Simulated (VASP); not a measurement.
# K2O (antifluorite): computed properties

The numbers are results of PBEsol GGA, VASP's PBE PAW potentials (set 64) (plane waves; VASP), not measurements.

```yaml
space_group: Fm-3m (225)
cell: a = b = c = 6.349 Å, α = β = γ = 90.00°
volume_per_atom: 21.32 Å³/atom
band gap (over mesh and band path): 1.84 eV
smallest direct gap (over mesh and band path): 2.38 eV
hill_bulk_modulus: 31.0 GPa
hill_shear_modulus: 14.3 GPa
Poisson's ratio: 0.300
band_edge_character: indirect, X to Γ
density: 2.45 g/cm³
optical Γ-point spectrum: 156 (×3), 206 (×3) cm⁻¹
C11: 67.4 GPa
C12: 12.8 GPa
C44: 9.0 GPa
```

K₂O has the cubic space group Fm-3m (No. 225), the anti-fluorite structure, Pearson symbol cF12. Cell: a = 6.3487 Å, b = 6.3487 Å, c = 6.3487 Å, α = 90.00°, β = 90.00°, γ = 90.00°. K on 8c is surrounded by 4 O at 2.749 Å (tetrahedral). O on 4a is coordinated by 8 K at 2.749 Å (cubic). (Neighbours: up to the widest gap in distance over summed covalent radii, below 1.35, at either atom; cation-cation and far metal-metal contacts left out.)
(The calculation used a cell of 3 atoms; values per cell refer to that cell.)

Measured: a 6.440 Å (computed value off by -1.4 %), as given by Syrotyuk et al., Condensed Matter Physics (2015), arXiv:1510.06546. The calculation is for a static lattice, while the measured a holds thermal and zero-point effects, which are part of the difference.

The compound is K2O in the antifluorite structure. It was relaxed first. Symmetry was kept, so distortions that lower it aren't found.
